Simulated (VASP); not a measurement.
# Sc2CCl2 (C2/m) in VASP: notebook

Runs on Sc2CCl2. Level: LDA. Tasks: single point.

All numbers are computed with VASP 6.6.1; they aren't measurements. Logs are shortened: lines on timing, memory, paths and dates and some standing lists are left out, and cuts for length are marked.

## 1. The cell of the first run

The structure is monoclinic, space group C2/m (No. 12). The conventional cell has a = 6.144 Å, b = 3.444 Å, c = 10.071 Å, α = 90.00°, β = 90.00°, γ = 90.00°. Sc (site symmetry m) has 3 C at 2.35 to 2.39 Å and 3 Cl at 2.61 to 2.64 Å and 3 Sc at 3.17 to 3.20 Å within 3.3 Å. C (site symmetry 2/m) has 6 Sc at 2.35 to 2.39 Å within 3.1 Å. Cl (site symmetry m) has 3 Sc at 2.61 to 2.64 Å and 6 Cl at 3.44 to 3.52 Å and 3 C at 3.52 to 3.55 Å within 3.6 Å.

## 2. Single point, LDA (strain +0.0300 x Voigt [0, 1, 0, 0, 0, 0])

INCAR reads:

```
  PREC = Accurate
  ENCUT = 520
  EDIFF = 1E-6
  ISMEAR = 0
  SIGMA = 0.05
  LREAL = F
  LASPH = T
  NELM = 100
  ALGO = Normal
  ISIF = 2
  LWAVE = F
  LCHARG = F
  GGA = CA
  NBANDS = 28
```

KPOINTS reads:

```
Automatic mesh
0
Gamma
  9 9 4
```

POSCAR reads:

```
Sc2CCl2
1.0
    3.4439292923      0.0000000000      0.0000000000
   -1.7219646462      3.0720061636      0.0000000000
    0.0000000000      0.0000000000     10.0712158900
Sc C Cl
2 1 2
Direct
    0.6666666667      0.3333333333      0.6221420300
    0.3333333333      0.6666666667      0.3778579700
    0.0000000000      0.0000000000      0.5000000000
    0.6666666667      0.3333333333      0.2124955600
    0.3333333333      0.6666666667      0.7875044400
```

Potentials or basis: VASP PAW LDA potentials, release 64 (Sc_sv, C, Cl).

Run with:

```bash
$ cat potpaw_LDA.64/Sc_sv/POTCAR potpaw_LDA.64/C/POTCAR potpaw_LDA.64/Cl/POTCAR > POTCAR
$ mpirun -np 1 vasp_std > vasp.out
```

OUTCAR:

```text
PREC = Accurate
   ENCUT = 520
   EDIFF = 1E-6
   ISMEAR = 0
   LREAL = F
   LASPH = T
   NELM = 100
   ISIF = 2
   GGA = CA

 ion  position               nearest neighbor table
   1  0.667  0.333  0.622-   3 2.35   3 2.35   3 2.39   5 2.61   5 2.61   5 2.64   2 3.17   2 3.17
                             2 3.20
   2  0.333  0.667  0.378-   3 2.35   3 2.35   3 2.39   4 2.61   4 2.61   4 2.64   1 3.17   1 3.17
                             1 3.20
   3  0.000  0.000  0.500-   1 2.35   2 2.35   1 2.35   2 2.35   1 2.39   2 2.39
   4  0.667  0.333  0.212-   2 2.61   2 2.61   2 2.64
   5  0.333  0.667  0.788-   1 2.61   1 2.61   1 2.64

  LATTYP: Found a base centered orthorhombic cell.
 ALAT       =     3.4439292923
 B/A-ratio  =     1.7840123318
 C/A-ratio  =     2.9243387524

  Lattice vectors:

 A1 = (   1.7219646462,  -3.0720061636,   0.0000000000)
 A2 = (   1.7219646461,   3.0720061636,   0.0000000000)
 A3 = (   0.0000000000,   0.0000000000,  10.0712158900)

Analysis of symmetry for initial positions (statically):
=====================================================================
 Subroutine PRICEL returns:
 Original cell was already a primitive cell.

 Routine SETGRP: Setting up the symmetry group for a
 base centered orthorhombic supercell.

 Subroutine GETGRP returns: Found  4 space group operations
 (whereof  4 operations were pure point group operations)
 out of a pool of  8 trial point group operations.

The static configuration has the point symmetry C_2h.

Analysis of symmetry for dynamics (positions and initial velocities):
=====================================================================
 Subroutine PRICEL returns:
 Original cell was already a primitive cell.

 Routine SETGRP: Setting up the symmetry group for a
 base centered orthorhombic supercell.

 Subroutine GETGRP returns: Found  4 space group operations
 (whereof  4 operations were pure point group operations)
 out of a pool of  8 trial point group operations.

The dynamic configuration has the point symmetry C_2h.

 Subroutine INISYM returns: Found  4 space group operations
 (whereof  4 operations are pure point group operations),
 and found     1 'primitive' translations

----------------------------------------------------------------------------------------

                                     Primitive cell

  volume of cell :     106.5512

  direct lattice vectors                    reciprocal lattice vectors
     3.443929292  0.000000000  0.000000000     0.290366008  0.162760090  0.000000000
    -1.721964646  3.072006164  0.000000000     0.000000000  0.325520180  0.000000000
     0.000000000  0.000000000 10.071215890     0.000000000  0.000000000  0.099292877

  length of vectors
     3.443929292  3.521701877 10.071215890     0.332871245  0.325520180  0.099292877

  position of ions in fractional coordinates (direct lattice)
     0.666666667  0.333333333  0.622142030
     0.333333333  0.666666667  0.377857970
     0.000000000  0.000000000  0.500000000
     0.666666667  0.333333333  0.212495560
     0.333333333  0.666666667  0.787504440

  ion indices of the primitive-cell ions
   primitive index   ion index
                 1           1
                 2           2
                 3           3
                 4           4
                 5           5

----------------------------------------------------------------------------------------

 KPOINTS: Automatic mesh

Automatic generation of k-mesh.
 Grid dimensions read from file:
 generate k-points for:    9    9    4

 Generating k-lattice:

  Cartesian coordinates                     Fractional coordinates (reciprocal lattice)
     0.032262890  0.018084454  0.000000000     0.111111111 -0.000000000  0.000000000
     0.000000000  0.036168909  0.000000000     0.000000000  0.111111111  0.000000000
     0.000000000  0.000000000  0.024823219     0.000000000  0.000000000  0.250000000

  Length of vectors
     0.036985694  0.036168909  0.024823219

  Shift w.r.t. Gamma in fractional coordinates (k-lattice)
     0.000000000  0.000000000  0.000000000

 Subroutine IBZKPT returns following result:
 ===========================================

 Found     95 irreducible k-points:

 Following reciprocal coordinates:
            Coordinates               Weight
  0.000000  0.000000  0.000000      1.000000
  0.111111  0.000000  0.000000      4.000000
  0.222222  0.000000  0.000000      4.000000
  0.333333  0.000000  0.000000      4.000000
  0.444444  0.000000  0.000000      4.000000
  0.000000  0.111111  0.000000      2.000000
[... 16 lines left out ...]
  0.333333  0.333333  0.000000      2.000000
  0.000000  0.444444  0.000000      2.000000
 [... further k-points ...]
   k-points           NKPTS =     95   k-points in BZ     NKDIM =     95   number of bands    NBANDS=     28
   number of dos      NEDOS =    301   number of ions     NIONS =      5
   total plane-waves  NPLWV =  62720
   dimension x,y,z NGX =    28 NGY =   28 NGZ =   80
   dimension x,y,z NGXF=    56 NGYF=   56 NGZF=  160
   ions per type =               2   1   2
   NGX,Y,Z   is equivalent  to a cutoff of  13.52, 13.22, 13.21 a.u.
   NGXF,Y,Z  is equivalent  to a cutoff of  27.03, 26.44, 26.41 a.u.
 SYSTEM =  unknown system
   PREC   = accura    normal or accurate (medium, high low for compatibility)
   ISTART =      0    job   : 0-new  1-cont  2-samecut
   ICHARG =      2    charge: 1-file 2-atom 10-const
   ISPIN  =      1    spin polarized calculation?
   LNONCOLLINEAR =      F non collinear calculations
   LSORBIT =      F    spin-orbit coupling
   LASPH  =      T    aspherical Exc in radial PAW
   ENCUT  =  520.0 eV  38.22 Ry    6.18 a.u.   6.40  6.55 18.73*2*pi/ulx,y,z
   NELM   =    100;   NELMIN=  2; NELMDL= -5     # of ELM steps
   EDIFF  = 0.1E-05   stopping-criterion for ELM
   LREAL  =      F    real-space projection
   EDIFFG = 0.1E-04   stopping-criterion for IOM
   NSW    =      0    number of steps for IOM
   IBRION =     -1    ionic relax: 0-MD 1-quasi-New 2-CG
   NFREE  =      0    steps in history (QN), initial steepest desc. (CG)
   ISIF   =      2    stress and relaxation
   ISYM   =      2    0-nonsym 1-usesym 2-fastsym
   POTIM  = 0.5000    time-step for ionic-motion
   TEBEG  =    0.0;   TEEND  =   0.0 temperature during run
   PSTRESS=    0.0 pullay stress
   NELECT =      40.0000    total number of electrons
   NUPDOWN=      -1.0000    fix difference up-down
   EMIN   =  10.00;   EMAX   =-10.00  energy-range for DOS
   EFERMI =   0.00;   METHOD = LEGACY
   ISMEAR =     0;   SIGMA  =   0.05  broadening in eV -4-tet -1-fermi 0-gaus
   EFERMI_NEDOS =   21; number of points for ismear=-14 and -15
   IALGO  =     38    algorithm
   IMIX   =      4    mixing-type and parameters
     AMIX     =   0.40;   BMIX     =  1.00
     AMIX_MAG =   1.60;   BMIX_MAG =  1.00
  volume/ion in A,a.u.               =      21.31       143.81
  Fermi-wavevector in a.u.,A,eV,Ry     =   1.180979  2.231726 18.976193  1.394711
  Thomas-Fermi vector in A             =   2.317261
   LORBIT       =      0    0 simple, 1 ext, 2 COOP (PROOUT), +10 PAW based schemes
   GGA     = CA    functional components
   LHFCALC =     F    Hartree Fock is set to
   AEXX    =    0.0000 exact exchange contribution
   IVDW    =     0    specifies the selected vdW correction
   LEPSILON=     F    determine dielectric tensor
   LRPA    =     F    only Hartree local field effects (RPA)
 non-spin polarized calculation
 Gauss-broadening in eV      SIGMA  =   0.05
  energy-cutoff  :      520.00
  volume of cell :      106.55
 maximum number of plane-waves:      2895
 NGX is ok and might be reduce to    28
   NGX = 13   NGY = 13   NGZ = 37

 number of electron      39.9999997 magnetization

 Free energy of the ion-electron system (eV)
  ---------------------------------------------------
  ext. energy  EPLUGINS =         0.00000000
  ---------------------------------------------------
  free energy    TOTEN  =       -35.97131530 eV

  energy without entropy =      -35.97131530  energy(sigma->0) =      -35.97131530

 E-fermi :   2.2288     XC(G=0):  -9.3111

 val. band max:        1.9159760740   @ k =   0.0000   0.0000   0.0000
 cond. band min:       2.7091597334   @ k =  -0.4444   0.0000   0.2500
 fundamental gap:      0.7931836594
 Fermi energy:         2.2287543108

 k-point     1 :       0.0000    0.0000    0.0000
  band No.  band energies     occupation
      1     -46.0650      2.00000
      2     -46.0206      2.00000
      3     -25.1972      2.00000
      4     -24.9529      2.00000
      5     -24.9495      2.00000
      6     -24.9415      2.00000
[... 20 lines left out ...]
     27       5.6184      0.00000
     28       5.6441      0.00000

 k-point     2 :       0.1111    0.0000    0.0000
  band No.  band energies     occupation
      1     -46.0614      2.00000
      2     -46.0193      2.00000
      3     -25.1879      2.00000
      4     -24.9926      2.00000
      5     -24.9596      2.00000
      6     -24.9271      2.00000
[... 20 lines left out ...]
     27       5.7035      0.00000
     28       6.0697      0.00000

 k-point     3 :       0.2222    0.0000    0.0000
  band No.  band energies     occupation
      1     -46.0517      2.00000
      2     -46.0165      2.00000
      3     -25.1673      2.00000
      4     -25.0613      2.00000
      5     -24.9809      2.00000
      6     -24.9751      2.00000
[... 20 lines left out ...]
     27       6.0003      0.00000
     28       6.8139      0.00000

 k-point     4 :       0.3333    0.0000    0.0000
  band No.  band energies     occupation
      1     -46.0396      2.00000
      2     -46.0144      2.00000
      3     -25.1645      2.00000
      4     -25.1248      2.00000
      5     -25.0146      2.00000
      6     -25.0022      2.00000
[... 20 lines left out ...]
     27       6.2844      0.00000
     28       7.2240      0.00000

 k-point     5 :       0.4444    0.0000    0.0000
  band No.  band energies     occupation
      1     -46.0301      2.00000
      2     -46.0145      2.00000
      3     -25.1957      2.00000
      4     -25.1500      2.00000
      5     -25.0181      2.00000
      6     -25.0114      2.00000
[... 20 lines left out ...]
     27       6.4467      0.00000
     28       7.1470      0.00000

 k-point     6 :       0.0000    0.1111    0.0000
  band No.  band energies     occupation
      1     -46.0618      2.00000
      2     -46.0196      2.00000
      3     -25.1890      2.00000
      4     -24.9946      2.00000
      5     -24.9493      2.00000
      6     -24.9403      2.00000
[... 463 lines left out ...]
      5     -25.0296      2.00000
      6     -24.9909      2.00000
[... 20 lines left out ...]
     27       6.4025      0.00000
     28       7.1672      0.00000

 k-point    22 :       0.2222    0.3333    0.0000
  band No.  band energies     occupation
      1     -46.0279      2.00000
      2     -46.0165      2.00000
      3     -25.1534      2.00000
      4     -25.1404      2.00000
      5     -25.0777      2.00000
      6     -24.9884      2.00000
[... 20 lines left out ...]
     27       6.8705      0.00000
     28       7.1280      0.00000

 k-point    23 :       0.3333    0.3333    0.0000
  band No.  band energies     occupation
      1     -46.0209      2.00000
      2     -46.0194      2.00000
      3     -25.1400      2.00000
      4     -25.1300      2.00000
      5     -25.1134      2.00000
      6     -25.0072      2.00000
[... 20 lines left out ...]
     27       7.0201      0.00000
     28       7.3696      0.00000

 k-point    24 :       0.0000    0.4444    0.0000
  band No.  band energies     occupation
      1     -46.0342      2.00000
      2     -46.0161      2.00000
      3     -25.1788      2.00000
      4     -25.1646      2.00000
      5     -25.0037      2.00000
      6     -24.9988      2.00000
[... 20 lines left out ...]
     27       6.4544      0.00000
     28       7.0978      0.00000

 [... further k-points ...]

------------------------ aborting loop because EDIFF is reached ----------------------------------------

  FORCE on cell =-STRESS in cart. coord.  units (eV):
  Direction    XX          YY          ZZ          XY          YZ          ZX
  --------------------------------------------------------------------------------------
  -------------------------------------------------------------------------------------
  Total       -4.0833506     -6.1908265     -3.4565172      0.0000000     -0.0781284      0.0000000
  in kB      -61.4000939    -93.0895646    -51.9745920      0.0000000     -1.1747928      0.0000000
  external PRESSURE =     -68.8214168 kB  Pullay stress =       0.0000000 kB

 VOLUME and BASIS-vectors are now :
 -----------------------------------------------------------------------------
  energy-cutoff  :      520.00
  volume of cell :      106.55
      direct lattice vectors                 reciprocal lattice vectors
     3.443929292  0.000000000  0.000000000     0.290366008  0.162760090  0.000000000
    -1.721964646  3.072006164  0.000000000     0.000000000  0.325520180  0.000000000
     0.000000000  0.000000000 10.071215890     0.000000000  0.000000000  0.099292877

 POSITION                                       TOTAL-FORCE (eV/Angst)
 -----------------------------------------------------------------------------------
      1.72196      1.02400      6.26573         0.000000     -0.082871     -0.036336
     -0.00000      2.04800      3.80549        -0.000000      0.082871      0.036336
      0.00000      0.00000      5.03561         0.000000      0.000000      0.000000
      1.72196      1.02400      2.14009         0.000000     -0.021447      0.531163
     -0.00000      2.04800      7.93113        -0.000000      0.021447     -0.531163
 -----------------------------------------------------------------------------------
    total drift:                                0.000000     -0.000000      0.000000

  FREE ENERGIE OF THE ION-ELECTRON SYSTEM (eV)
  ---------------------------------------------------
  free  energy   TOTEN  =       -35.9713152952 eV

  energy  without entropy=      -35.9713152952  energy(sigma->0) =      -35.97131530
```

Wall time 4.7 min (1 thread of Intel Xeon Platinum 8488C (Sapphire Rapids), shared host); peak memory 0.37 GiB.

What came out:

* Free energy: -35.9713 eV
* Pressure: -6.9 GPa
* Largest force: 0.532 eV/Å
* Band gap on the k mesh: 0.79 eV (least direct gap 1.04 eV)

Forces on the atoms (eV/Å):
```
Sc   0.000 -0.083 -0.036
Sc   0.000  0.083  0.036
C    0.000  0.000  0.000
Cl   0.000 -0.021  0.531
Cl   0.000  0.021 -0.531
```

Caveat: the cell differs from its parent crystal (strain +0.0300 x Voigt [0, 1, 0, 0, 0, 0]); the cell stands under tension; semilocal functionals underestimate gaps, and a narrow one can read as zero. A k mesh can miss the band edges.

(Continued in part 2 of 2.)
